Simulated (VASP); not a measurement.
# Ir3Rh in VASP: further runs, part 2 of 2

VASP 6.6.1. The steps go on from the part before.

**4. Single point, PBEsol (atoms moved at random)**

The input, INCAR:

```
SYSTEM = Ir3Rh
PREC = Accurate ; ENCUT = 520
EDIFF = 1E-6 ; ISMEAR = -1
SIGMA = 0.05 ; LREAL = .FALSE.
LASPH = .TRUE. ; NELM = 100
ALGO = Fast ; ISIF = 2
LWAVE = .FALSE. ; LCHARG = .FALSE.
GGA = PS ; NBANDS = 29
```

The input, KPOINTS:

```
regular mesh
0
G
  7 7 7
  0 0 0
```

The input, POSCAR:

```
Ir3Rh
1.0
    3.8403358500      0.0000000000      0.0000000000
    0.0000000000      3.8403358500      0.0000000000
    0.0000000000      0.0000000000      3.8403358500
Ir Rh
3 1
Direct
    0.5023970000      0.5064720000     -0.0006600000
    0.0011470000      0.4920510000      0.4950430000
    0.5009000000     -0.0059470000      0.5052390000
    0.0109820000      0.0038820000     -0.0052520000
```

Potentials or basis: VASP PAW PBE potentials, release 64 (Ir, Rh_pv).

Started as:

```
> cat potpaw_PBE.64/Ir/POTCAR potpaw_PBE.64/Rh_pv/POTCAR > POTCAR
> mpirun -np 1 vasp_std > vasp.out
```

OUTCAR:

```text
SYSTEM = Ir3Rh
   PREC = Accurate
   ENCUT = 520
   EDIFF = 1E-6
   ISMEAR = -1
   LREAL = .FALSE.
   LASPH = .TRUE.
   NELM = 100
   ISIF = 2
   GGA = PS

 ion  position               nearest neighbor table
   1  0.502  0.506  0.999-   3 2.67   4 2.69   3 2.70   4 2.70   2 2.70   2 2.71   2 2.72   2 2.73
                             4 2.73   3 2.73   4 2.75   3 2.77
   2  0.001  0.492  0.495-   4 2.68   4 2.68   1 2.70   1 2.71   3 2.71   3 2.71   3 2.72   3 2.72
                             1 2.72   1 2.73   4 2.75   4 2.75
   3  0.501  0.994  0.505-   4 2.66   1 2.67   1 2.70   2 2.71   2 2.71   4 2.72   4 2.72   2 2.72
                             2 2.72   1 2.73   1 2.77   4 2.77
   4  0.011  0.004  0.995-   3 2.66   2 2.68   2 2.68   1 2.69   1 2.70   3 2.72   3 2.72   1 2.73
                             1 2.75   2 2.75   2 2.75   3 2.77

  LATTYP: Found a simple cubic cell.
 ALAT       =     3.8403358500

  Lattice vectors:

 A1 = (   3.8403358500,   0.0000000000,   0.0000000000)
 A2 = (   0.0000000000,   3.8403358500,   0.0000000000)
 A3 = (   0.0000000000,   0.0000000000,   3.8403358500)

Analysis of symmetry for initial positions (statically):
=====================================================================
[... 173 lines left out ...]
  free energy    TOTEN  =       -37.59608171 eV

  energy without entropy =      -37.55297405  energy(sigma->0) =      -37.57452788

 E-fermi :  10.3805     XC(G=0): -14.0852

 val. band max:       10.3765181448   @ k =   0.0000   0.0000   0.2857
 cond. band min:      10.3823632558   @ k =  -0.4286   0.1429   0.1429
 fundamental gap:      0.0058451111
 Fermi energy:        10.3805403193

 k-point     1 :       0.0000    0.0000    0.0000
  band No.  band energies     occupation
      1     -36.5403      2.00000
      2     -36.5363      2.00000
      3     -36.5332      2.00000
      4       0.0335      2.00000
      5       2.9220      2.00000
      6       3.0802      2.00000
[... 757 lines left out ...]
     28      18.3114      0.00000
     29      20.7799      0.00000

 [... further k-points ...]
[... 5 lines left out ...]
  --------------------------------------------------------------------------------------
  -------------------------------------------------------------------------------------
  Total       -1.9109239     -1.8573736     -1.7754194     -0.0215255     -0.0578842     -0.0710806
  in kB      -54.0563057    -52.5414710    -50.2231458     -0.6089157     -1.6374315     -2.0107310
  external PRESSURE =     -52.2736409 kB  Pullay stress =       0.0000000 kB

 VOLUME and BASIS-vectors are now :
 -----------------------------------------------------------------------------
  energy-cutoff  :      520.00
  volume of cell :       56.64
      direct lattice vectors                 reciprocal lattice vectors
     3.840335850  0.000000000  0.000000000     0.260393892  0.000000000  0.000000000
     0.000000000  3.840335850  0.000000000     0.000000000  0.260393892  0.000000000
     0.000000000  0.000000000  3.840335850     0.000000000  0.000000000  0.260393892

 POSITION                                       TOTAL-FORCE (eV/Angst)
 -----------------------------------------------------------------------------------
      1.92937      1.94502      3.83780         0.137496     -0.356029      0.010754
      0.00440      1.88964      1.90113         0.076608      0.319961      0.113924
      1.92362      3.81750      1.94029         0.214962      0.275228     -0.364686
      0.04217      0.01491      3.82017        -0.429066     -0.239159      0.240009
 -----------------------------------------------------------------------------------
    total drift:                                0.000146     -0.000197      0.000234

  FREE ENERGIE OF THE ION-ELECTRON SYSTEM (eV)
  ---------------------------------------------------
  free  energy   TOTEN  =       -37.5960817090 eV

  energy  without entropy=      -37.5529740456  energy(sigma->0) =      -37.57452788
```

OSZICAR:

```text
N       E                     dE             d eps       ncg     rms          rms(c)
DAV:   1     0.453307255096E+03    0.45331E+03   -0.21175E+04 10312   0.151E+03
DAV:   2    -0.180865827177E+02   -0.47139E+03   -0.45352E+03  9996   0.469E+02
DAV:   3    -0.395988582246E+02   -0.21512E+02   -0.19693E+02 11409   0.107E+02
DAV:   4    -0.401764117968E+02   -0.57755E+00   -0.57487E+00 11090   0.174E+01
DAV:   5    -0.401924161540E+02   -0.16004E-01   -0.16000E-01 11895   0.279E+00    0.285E+01
RMM:   6    -0.378745399893E+02    0.23179E+01   -0.37396E+00 10040   0.167E+01    0.104E+01
RMM:   7    -0.376502764770E+02    0.22426E+00   -0.23666E+00 10150   0.918E+00    0.326E+00
RMM:   8    -0.376186920420E+02    0.31584E-01   -0.20458E-01 10758   0.394E+00    0.258E+00
RMM:   9    -0.376102646793E+02    0.84274E-02   -0.40415E-02 11146   0.110E+00    0.184E+00
RMM:  10    -0.375985358138E+02    0.11729E-01   -0.65749E-02 10313   0.254E+00    0.462E-01
RMM:  11    -0.375960133967E+02    0.25224E-02   -0.75256E-03 10375   0.955E-01    0.103E-01
RMM:  12    -0.375960789641E+02   -0.65567E-04   -0.11798E-03 10841   0.179E-01    0.413E-02
RMM:  13    -0.375960730836E+02    0.58806E-05   -0.16649E-04 11364   0.966E-02    0.207E-02
RMM:  14    -0.375960793934E+02   -0.63098E-05   -0.84370E-05 11680   0.517E-02    0.155E-02
RMM:  15    -0.375960811187E+02   -0.17253E-05   -0.20573E-05 10675   0.400E-02    0.590E-03
RMM:  16    -0.375960816652E+02   -0.54655E-06   -0.10288E-05 10066   0.164E-02    0.205E-03
RMM:  17    -0.375960817090E+02   -0.43825E-07   -0.73438E-07  5705   0.771E-03
   1 F= -.37596082E+02 E0= -.37574528E+02  d E =-.431077E-01
```

stdout:

```text
POSCAR found type information on POSCAR IrRh
 POSCAR found :  2 types and       4 ions
 scaLAPACK will be used
 -----------------------------------------------------------------------------
|                                                                             |
|                                                                             |
|     You enforced a specific xc type in the INCAR file but a different       |
|     I HOPE YOU KNOW WHAT YOU ARE DOING!                                     |
|                                                                             |
 -----------------------------------------------------------------------------

 LDA part: xc-table for (Slater+PW92), standard interpolation
 POSCAR, INCAR and KPOINTS ok, starting setup
 FFT: planning ... GRIDC
 FFT: planning ... GRID_SOFT
 FFT: planning ... GRID
 WAVECAR not read
 entering main loop
```

It took 2.1 min on 1 thread of Intel Xeon 6975P-C (Granite Rapids), shared host; peak memory 0.35 GiB.

Results:

```yaml
Free_energy: -37.5961 eV
Pressure: -5.2 GPa
Largest_force: 0.547 eV/Å
Band_gap_on_the_k_mesh: zero (band 21 reaches 11.49 eV, above the bottom of band 22 at 9.49 eV)
```

Forces in eV/Å, atoms in the order of the input:
```
Ir   0.137 -0.356  0.011
Ir   0.077  0.320  0.114
Ir   0.215  0.275 -0.365
Rh  -0.429 -0.239  0.240
```

Caveat: the cell differs from its parent crystal (atoms moved at random); the PAW data sets were made with another functional, which shifts forces and pressure a little; spin-orbit coupling is left out, which moves the levels of the heavy elements.

**5. Summary**

| cell | gap on the mesh (eV) | pressure (GPa) |
| --- | --- | --- |
| a = 3.891 Å, 4 atoms | none | -17.5 |
| a = 3.916 Å, 4 atoms | none | -22.5 |
| a = 3.840 Å, 4 atoms | none | -5.2 |

Alike in all rows: task single point; level PBEsol; potentials or basis VASP PAW PBE potentials, release 64 (Ir, Rh_pv); no spin polarisation; k mesh 7 × 7 × 7; cutoff (eV) 520; smearing fermi-dirac 0.05 eV.

Caveats: the PAW data sets were made with another functional, which shifts forces and pressure a little; spin-orbit coupling is left out, which moves the levels of the heavy elements.

Total energies depend on the potentials used, so only differences within one code and one set of settings carry meaning.
